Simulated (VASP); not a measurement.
# CaFe2P2 (I4/mmm) in VASP: further runs

CaFe2P2 is run at these levels: PBEsol; tasks: single point.

All numbers are computed with VASP 6.6.1; they aren't measurements. Logs are shortened: lines on timing, memory, paths and dates and some standing lists are left out, and cuts for length are marked.

### Step 1. The cell of the first run

The structure is tetragonal, space group I4/mmm (No. 139). The conventional cell has a = 3.679 Å, b = 3.679 Å, c = 8.990 Å, α = 90.00°, β = 90.00°, γ = 90.00°. Within 3.8 Å of Ca (site symmetry 4/mmm) lie 10 P at 2.85 to 3.33 Å and 8 Fe at 2.90 Å and 4 Ca at 3.68 Å. Within 3.0 Å of Fe (site symmetry -4m2) lie 4 P at 2.13 Å and 4 Fe at 2.60 Å and 4 Ca at 2.90 Å. Within 2.9 Å of P (site symmetry 4mm) lie 4 Fe at 2.13 Å and 1 P at 2.33 Å and 4 Ca at 2.85 Å.

### Step 2. Single point, PBEsol (12.16 Å³/atom)

File INCAR:

```
  PREC = Accurate
  ENCUT = 520
  EDIFF = 1E-6
  ISMEAR = 0
  SIGMA = 0.1
  LREAL = False
  LASPH = True
  NELM = 80
  ALGO = Normal
  ISIF = 2
  LWAVE = False
  LCHARG = False
  GGA = PS
  NBANDS = 26
```

File KPOINTS:

```
Automatic mesh
0
Gamma
  14 14 14
```

File POSCAR:

```
CaFe2P2
1.0
   -1.8393007585      1.8393007585      4.4948372045
    1.8393007585     -1.8393007585      4.4948372045
    1.8393007585      1.8393007585     -4.4948372045
Ca Fe P
1 2 2
Direct
    0.0000000000      0.0000000000      0.0000000000
    0.7500000000      0.2500000000      0.5000000000
    0.2500000000      0.7500000000      0.5000000000
    0.3704470551      0.3704470551      0.0000000000
    0.6295529449      0.6295529449      0.0000000000
```

Potentials or basis: VASP PAW PBE potentials, release 64 (Ca_sv, Fe, P).

The run is started by

```console
> cat potpaw_PBE.64/Ca_sv/POTCAR potpaw_PBE.64/Fe/POTCAR potpaw_PBE.64/P/POTCAR > POTCAR
> mpirun -np 1 vasp_std > vasp.out
```

OUTCAR:

```text
PREC = Accurate
   ENCUT = 520
   EDIFF = 1E-6
   ISMEAR = 0
   LREAL = False
   LASPH = True
   NELM = 80
   ISIF = 2
   GGA = PS

 ion  position               nearest neighbor table
   1  0.000  0.000  0.000-   5 2.85   5 2.85   4 2.85   4 2.85   4 2.85   5 2.85   5 2.85   4 2.85
                             2 2.90   3 2.90   2 2.90   3 2.90   2 2.90   2 2.90   3 2.90   3 2.90
   2  0.750  0.250  0.500-   4 2.13   5 2.13   4 2.13   5 2.13   3 2.60   3 2.60   3 2.60   3 2.60
                             1 2.90   1 2.90   1 2.90   1 2.90
   3  0.250  0.750  0.500-   4 2.13   5 2.13   4 2.13   5 2.13   2 2.60   2 2.60   2 2.60   2 2.60
                             1 2.90   1 2.90   1 2.90   1 2.90
   4  0.370  0.370  0.000-   2 2.13   3 2.13   3 2.13   2 2.13   5 2.33   1 2.85   1 2.85   1 2.85
                             1 2.85
   5  0.630  0.630  0.000-   3 2.13   2 2.13   2 2.13   3 2.13   4 2.33   1 2.85   1 2.85   1 2.85
                             1 2.85

  LATTYP: Found a body centered tetragonal cell.
 ALAT       =     3.6786015170
 C/A-ratio  =     2.4437749964

  Lattice vectors:

 A1 = (  -1.8393007585,   1.8393007585,   4.4948372045)
 A2 = (   1.8393007585,  -1.8393007585,   4.4948372045)
 A3 = (   1.8393007585,   1.8393007585,  -4.4948372045)

Analysis of symmetry for initial positions (statically):
=====================================================================
 Subroutine PRICEL returns:
 Original cell was already a primitive cell.

 Routine SETGRP: Setting up the symmetry group for a
 body centered tetragonal supercell.

 Subroutine GETGRP returns: Found 16 space group operations
 (whereof 16 operations were pure point group operations)
 out of a pool of 16 trial point group operations.

The static configuration has the point symmetry D_4h.

Analysis of symmetry for dynamics (positions and initial velocities):
=====================================================================
 Subroutine PRICEL returns:
 Original cell was already a primitive cell.

 Routine SETGRP: Setting up the symmetry group for a
 body centered tetragonal supercell.

 Subroutine GETGRP returns: Found 16 space group operations
 (whereof 16 operations were pure point group operations)
 out of a pool of 16 trial point group operations.

The dynamic configuration has the point symmetry D_4h.

 Subroutine INISYM returns: Found 16 space group operations
 (whereof 16 operations are pure point group operations),
 and found     1 'primitive' translations

----------------------------------------------------------------------------------------

                                     Primitive cell

  volume of cell :      60.8246

  direct lattice vectors                    reciprocal lattice vectors
    -1.839300759  1.839300759  4.494837204     0.000000000  0.271842437  0.111238734
     1.839300759 -1.839300759  4.494837204     0.271842437  0.000000000  0.111238734
     1.839300759  1.839300759 -4.494837204     0.271842437  0.271842437  0.000000000

  length of vectors
     5.193227903  5.193227903  5.193227903     0.293721580  0.293721580  0.384443261

  position of ions in fractional coordinates (direct lattice)
     0.000000000  0.000000000  0.000000000
     0.750000000  0.250000000  0.500000000
     0.250000000  0.750000000  0.500000000
     0.370447055  0.370447055  0.000000000
     0.629552945  0.629552945  0.000000000

  ion indices of the primitive-cell ions
   primitive index   ion index
                 1           1
                 2           2
                 3           3
                 4           4
                 5           5

----------------------------------------------------------------------------------------

 KPOINTS: Automatic mesh

Automatic generation of k-mesh.
 Grid dimensions read from file:
 generate k-points for:   14   14   14

 Generating k-lattice:

  Cartesian coordinates                     Fractional coordinates (reciprocal lattice)
     0.000000000  0.019417317  0.007945624     0.071428571  0.000000000  0.000000000
     0.019417317  0.000000000  0.007945624     0.000000000  0.071428571  0.000000000
     0.019417317  0.019417317  0.000000000     0.000000000  0.000000000  0.071428571

  Length of vectors
     0.020980113  0.020980113  0.027460233

  Shift w.r.t. Gamma in fractional coordinates (k-lattice)
     0.000000000  0.000000000  0.000000000

 Subroutine IBZKPT returns following result:
 ===========================================

 Found    244 irreducible k-points:

 Following reciprocal coordinates:
            Coordinates               Weight
  0.000000  0.000000  0.000000      1.000000
  0.071429 -0.000000  0.000000      8.000000
  0.142857 -0.000000  0.000000      8.000000
  0.214286 -0.000000  0.000000      8.000000
  0.285714 -0.000000  0.000000      8.000000
  0.357143  0.000000  0.000000      8.000000
[... 16 lines left out ...]
  0.214286  0.142857  0.000000     16.000000
  0.285714  0.142857  0.000000     16.000000
 [... further k-points ...]
   k-points           NKPTS =    244   k-points in BZ     NKDIM =    244   number of bands    NBANDS=     26
   number of dos      NEDOS =    301   number of ions     NIONS =      5
   total plane-waves  NPLWV =  64000
   dimension x,y,z NGX =    40 NGY =   40 NGZ =   40
   dimension x,y,z NGXF=    80 NGYF=   80 NGZF=   80
   ions per type =               1   2   2
   NGX,Y,Z   is equivalent  to a cutoff of  12.80, 12.80, 12.80 a.u.
   NGXF,Y,Z  is equivalent  to a cutoff of  25.61, 25.61, 25.61 a.u.
 SYSTEM =  unknown system
   PREC   = accura    normal or accurate (medium, high low for compatibility)
   ISTART =      0    job   : 0-new  1-cont  2-samecut
   ICHARG =      2    charge: 1-file 2-atom 10-const
   ISPIN  =      1    spin polarized calculation?
   LNONCOLLINEAR =      F non collinear calculations
   LSORBIT =      F    spin-orbit coupling
   LASPH  =      T    aspherical Exc in radial PAW
   ENCUT  =  520.0 eV  38.22 Ry    6.18 a.u.   9.66  9.66  9.66*2*pi/ulx,y,z
   NELM   =     80;   NELMIN=  2; NELMDL= -5     # of ELM steps
   EDIFF  = 0.1E-05   stopping-criterion for ELM
   LREAL  =      F    real-space projection
   EDIFFG = 0.1E-04   stopping-criterion for IOM
   NSW    =      0    number of steps for IOM
   IBRION =     -1    ionic relax: 0-MD 1-quasi-New 2-CG
   NFREE  =      0    steps in history (QN), initial steepest desc. (CG)
   ISIF   =      2    stress and relaxation
   ISYM   =      2    0-nonsym 1-usesym 2-fastsym
   POTIM  = 0.5000    time-step for ionic-motion
   TEBEG  =    0.0;   TEEND  =   0.0 temperature during run
   PSTRESS=    0.0 pullay stress
   NELECT =      36.0000    total number of electrons
   NUPDOWN=      -1.0000    fix difference up-down
   EMIN   =  10.00;   EMAX   =-10.00  energy-range for DOS
   EFERMI =   0.00;   METHOD = LEGACY
   ISMEAR =     0;   SIGMA  =   0.10  broadening in eV -4-tet -1-fermi 0-gaus
   EFERMI_NEDOS =   21; number of points for ismear=-14 and -15
   IALGO  =     38    algorithm
   IMIX   =      4    mixing-type and parameters
     AMIX     =   0.40;   BMIX     =  1.00
     AMIX_MAG =   1.60;   BMIX_MAG =  1.00
  volume/ion in A,a.u.               =      12.16        82.09
  Fermi-wavevector in a.u.,A,eV,Ry     =   1.374514  2.597455 25.705335  1.889289
  Thomas-Fermi vector in A             =   2.499934
   LORBIT       =      0    0 simple, 1 ext, 2 COOP (PROOUT), +10 PAW based schemes
   GGA     = PS    functional components
   LHFCALC =     F    Hartree Fock is set to
   AEXX    =    0.0000 exact exchange contribution
   IVDW    =     0    specifies the selected vdW correction
   LEPSILON=     F    determine dielectric tensor
   LRPA    =     F    only Hartree local field effects (RPA)
 non-spin polarized calculation
 Gauss-broadening in eV      SIGMA  =   0.10
  energy-cutoff  :      520.00
  volume of cell :       60.82
 maximum number of plane-waves:      1669
   NGX = 19   NGY = 19   NGZ = 19

 number of electron      35.9999995 magnetization

 Free energy of the ion-electron system (eV)
  ---------------------------------------------------
  ext. energy  EPLUGINS =         0.00000000
  ---------------------------------------------------
  free energy    TOTEN  =       -35.80023931 eV

  energy without entropy =      -35.79037107  energy(sigma->0) =      -35.79530519

 E-fermi :   8.7074     XC(G=0): -12.5275

 val. band max:        8.7047036063   @ k =  -0.4286  -0.4286   0.4286
 cond. band min:       8.7086907169   @ k =  -0.2143  -0.2857   0.0714
 fundamental gap:      0.0039871106
 Fermi energy:         8.7074097714

 k-point     1 :       0.0000    0.0000    0.0000
  band No.  band energies     occupation
      1     -30.6465      2.00000
      2     -11.9083      2.00000
      3     -11.8891      2.00000
      4     -11.8891      2.00000
      5      -5.4125      2.00000
      6      -1.3599      2.00000
[... 18 lines left out ...]
     25      14.2582      0.00000
     26      14.7382      0.00000

 k-point     2 :       0.0714   -0.0000    0.0000
  band No.  band energies     occupation
      1     -30.6456      2.00000
      2     -11.9081      2.00000
      3     -11.9051      2.00000
      4     -11.8873      2.00000
      5      -5.3512      2.00000
      6      -1.3956      2.00000
[... 18 lines left out ...]
     25      14.2888      0.00000
     26      14.6418      0.00000

 k-point     3 :       0.1429   -0.0000    0.0000
  band No.  band energies     occupation
      1     -30.6432      2.00000
      2     -11.9517      2.00000
      3     -11.9051      2.00000
      4     -11.8824      2.00000
      5      -5.1745      2.00000
      6      -1.4934      2.00000
[... 572 lines left out ...]
 k-point    23 :       0.2143    0.1429    0.0000
  band No.  band energies     occupation
      1     -30.6365      2.00000
      2     -12.0077      2.00000
      3     -11.9268      2.00000
      4     -11.9024      2.00000
      5      -4.6372      2.00000
      6      -1.8732      2.00000
[... 18 lines left out ...]
     25      13.9510      0.00000
     26      15.1103      0.00000

 k-point    24 :       0.2857    0.1429    0.0000
  band No.  band energies     occupation
      1     -30.6328      2.00000
      2     -12.0707      2.00000
      3     -11.9178      2.00000
      4     -11.8974      2.00000
      5      -4.3322      2.00000
      6      -1.9995      2.00000
[... 18 lines left out ...]
     25      14.1900      0.00000
     26      14.9706      0.00000

 [... further k-points ...]

------------------------ aborting loop because EDIFF is reached ----------------------------------------

  FORCE on cell =-STRESS in cart. coord.  units (eV):
  Direction    XX          YY          ZZ          XY          YZ          ZX
  --------------------------------------------------------------------------------------
  -------------------------------------------------------------------------------------
  Total        8.3331981      8.3331981      8.1222027      0.0000000      0.0000000      0.0000000
  in kB      219.5041980    219.5041980    213.9463837      0.0000000      0.0000000      0.0000000
  external PRESSURE =     217.6515932 kB  Pullay stress =       0.0000000 kB

 VOLUME and BASIS-vectors are now :
 -----------------------------------------------------------------------------
  energy-cutoff  :      520.00
  volume of cell :       60.82
      direct lattice vectors                 reciprocal lattice vectors
    -1.839300759  1.839300759  4.494837204     0.000000000  0.271842437  0.111238734
     1.839300759 -1.839300759  4.494837204     0.271842437  0.000000000  0.111238734
     1.839300759  1.839300759 -4.494837204     0.271842437  0.271842437  0.000000000

 POSITION                                       TOTAL-FORCE (eV/Angst)
 -----------------------------------------------------------------------------------
      0.00000      0.00000      0.00000         0.000000      0.000000     -0.000000
      0.00000      1.83930      2.24742         0.000000      0.000000     -0.000000
      1.83930      0.00000      2.24742         0.000000      0.000000     -0.000000
      0.00000      0.00000      3.33020        -0.000000     -0.000000      0.086469
      0.00000      0.00000      5.65948        -0.000000     -0.000000     -0.086469
 -----------------------------------------------------------------------------------
    total drift:                                0.000000     -0.000000     -0.000000

  FREE ENERGIE OF THE ION-ELECTRON SYSTEM (eV)
  ---------------------------------------------------
  free  energy   TOTEN  =       -35.8002393106 eV

  energy  without entropy=      -35.7903710671  energy(sigma->0) =      -35.79530519
```

Run time: 16 min. Hardware: 1 thread of Intel Xeon 8259CL, shared host; peak memory 0.54 GiB.

What came out:

* Free energy: -35.8002 eV
* Pressure: 21.8 GPa
* Largest force: 0.086 eV/Å
* Band gap on the k mesh: zero (bands 18 and 19 overlap by 1.53 eV)

Forces on the atoms (eV/Å):
```
Ca   0.000  0.000  0.000
Fe   0.000  0.000  0.000
Fe   0.000  0.000  0.000
P    0.000  0.000  0.086
P    0.000  0.000 -0.086
```

Caveat: the cell stands under pressure; the PAW data sets were made with another functional, which shifts forces and pressure a little; the run has no spin polarisation.

### Step 3. Single point, PBEsol (12.58 Å³/atom)

This run uses another cell than the first one, of 12.58 Å³/atom.

File INCAR:

```
SYSTEM = CaFe2P2
ALGO = Normal
EDIFF = 1E-7
ENCUT = 520
GGA = PS
ISIF = 2
ISMEAR = 0
LASPH = .True.
LCHARG = .True.
LELF = .True.
LREAL = .False.
LVHAR = .True.
LWAVE = .False.
NBANDS = 26
NELM = 80
PREC = Accurate
SIGMA = 0.1
```

File KPOINTS:

```
k-points
0
Gamma
  14 14 14
  0 0 0
```

File POSCAR:

```
CaFe2P2
1.0
   -1.8563625173      1.8563625173      4.5630224492
    1.8563625173     -1.8563625173      4.5630224492
    1.8563625173      1.8563625173     -4.5630224492
Ca Fe P
1 2 2
Direct
    0.0000000000      0.0000000000      0.0000000000
    0.7500000000      0.2500000000      0.5000000000
    0.2500000000      0.7500000000      0.5000000000
    0.3688133563      0.3688133563      0.0000000000
    0.6311866437      0.6311866437      0.0000000000
```

Potentials or basis: VASP PAW PBE potentials, release 64 (Ca_sv, Fe, P).

The run is started by

```console
> cat potpaw_PBE.64/Ca_sv/POTCAR potpaw_PBE.64/Fe/POTCAR potpaw_PBE.64/P/POTCAR > POTCAR
> mpirun -np 1 vasp_std > vasp.out
```

Wall time 16 min (1 thread of Intel Xeon 8259CL, shared host); peak memory 0.54 GiB.

It converged, with:

* Free energy: -36.0311 eV
* Pressure: 14.5 GPa
* Largest force: 0.076 eV/Å
* Band gap on the k mesh: zero (bands 18 and 19 overlap by 1.47 eV)

Forces in eV/Å, atoms in the order of the input:
```
Ca   0.000  0.000  0.000
Fe   0.000  0.000  0.000
Fe   0.000  0.000  0.000
P    0.000  0.000  0.076
P    0.000  0.000 -0.076
```

Stress tensor (GPa, compression positive):
```
14.66  0.00  0.00
 0.00 14.66  0.00
 0.00  0.00 14.30
```

Levels at points of the mesh, in eV from the Fermi level:
| k point | band 14 | band 15 | band 16 | band 17 | band 18 | band 19 | band 20 | band 21 | band 22 | band 23 |
| --- | --- | --- | --- | --- | --- | --- | --- | --- | --- | --- |
| (0.00, 0.00, 0.00) | -0.97 | -0.89 | -0.37 | -0.28 | -0.28 | 0.50 | 0.72 | 2.13 | 2.13 | 4.48 |
| (0.50, 0.00, 0.00) | -1.76 | -1.63 | -1.59 | -1.09 | -0.56 | 0.65 | 1.83 | 2.36 | 2.91 | 4.10 |
| (0.50, 0.50, 0.00) | -2.34 | -1.87 | -1.08 | -0.81 | -0.63 | -0.59 | 0.94 | 1.13 | 1.88 | 5.50 |
| (0.50, 0.50, 0.50) | -2.05 | -0.28 | -0.01 | -0.01 | 0.09 | 0.72 | 2.25 | 3.02 | 4.08 | 4.08 |

Caveat: the cell stands under pressure; the PAW data sets were made with another functional, which shifts forces and pressure a little; the run has no spin polarisation. Spin polarisation is off, so any magnetic state and its effect on volume and gap are missing.

### Step 4. Single point, PBEsol (15.21 Å³/atom)

This run uses another cell than the first one, of 15.21 Å³/atom.

File INCAR:

```
SYSTEM = CaFe2P2
ALGO = Normal
EDIFF = 1E-6
ENCUT = 520
GGA = PS
ISIF = 2
ISMEAR = 0
LASPH = .True.
LCHARG = .False.
LREAL = .False.
LWAVE = .False.
NBANDS = 26
NELM = 60
PREC = Accurate
SIGMA = 0.1
```

KPOINTS is that of step 3.

File POSCAR:

```
CaFe2P2
1.0
   -1.9099521536      1.9099521536      5.2105612353
    1.9099521536     -1.9099521536      5.2105612353
    1.9099521536      1.9099521536     -5.2105612353
Ca Fe P
1 2 2
Direct
    0.0000000000      0.0000000000      0.0000000000
    0.7500000000      0.2500000000      0.5000000000
    0.2500000000      0.7500000000      0.5000000000
    0.3527851153      0.3527851153      0.0000000000
    0.6472148847      0.6472148847      0.0000000000
```

The run is started by

```console
> cat potpaw_PBE.64/Ca_sv/POTCAR potpaw_PBE.64/Fe/POTCAR potpaw_PBE.64/P/POTCAR > POTCAR
> mpirun -np 1 vasp_std > vasp.out
```

Run time: 24 min. Hardware: 1 thread of Intel Xeon 8259CL, shared host; peak memory 0.69 GiB.

Results (log left out):

```
Free energy            : -36.1384 eV
Pressure               : -5.7 GPa
Largest force          : 0.056 eV/Å
Band gap on the k mesh : zero (bands 18 and 19 overlap by 1.36 eV)
```

Forces on the atoms (eV/Å):
```
Ca   0.000  0.000  0.000
Fe   0.000  0.000  0.000
Fe   0.000  0.000  0.000
P    0.000  0.000  0.056
P    0.000  0.000 -0.056
```

Stress tensor (GPa, compression positive):
```
-5.65  0.00  0.00
 0.00 -5.65  0.00
 0.00  0.00 -5.79
```

Levels at points of the mesh, in eV from the Fermi level:
```tsv
k point	band 16	band 17	band 18	band 19	band 20	band 21
(0.00, 0.00, 0.00)	-0.44	-0.16	-0.16	0.51	0.95	2.61
(0.50, 0.00, 0.00)	-1.52	-0.87	-0.62	1.11	1.46	1.67
(0.50, 0.50, 0.00)	-0.96	-0.85	-0.58	-0.57	-0.10	0.77
(0.50, 0.50, 0.50)	0.00	0.00	0.28	0.51	1.21	1.94
```

Caveat: the cell stands under tension; the PAW data sets were made with another functional, which shifts forces and pressure a little; the run has no spin polarisation.

### Step 5. Summary

| cell | gap on the mesh (eV) | pressure (GPa) | largest force (eV/Å) |
| --- | --- | --- | --- |
| a = 5.193 Å, angles 138.5, 138.5, 60.1°, 5 atoms, atomic positions A | none | 21.8 | 0.09 |
| a = 5.264 Å, angles 138.7, 138.7, 59.8°, 5 atoms, atomic positions B | none | 14.5 | 0.08 |
| a = 5.869 Å, angles 142.0, 142.0, 54.8°, 5 atoms, atomic positions C | none | -5.7 | 0.06 |

Alike in all rows: task single point; level PBEsol; potentials or basis VASP PAW PBE potentials, release 64 (Ca_sv, Fe, P); no spin polarisation; k mesh 14 × 14 × 14; cutoff (eV) 520; smearing gaussian 0.1 eV.

Caveats: the PAW data sets were made with another functional, which shifts forces and pressure a little; the run has no spin polarisation; the cell stands under pressure (at least some runs); the cell stands under tension (at least some runs).

Total energies depend on the potentials used, so only differences within one code and one set of settings carry meaning.
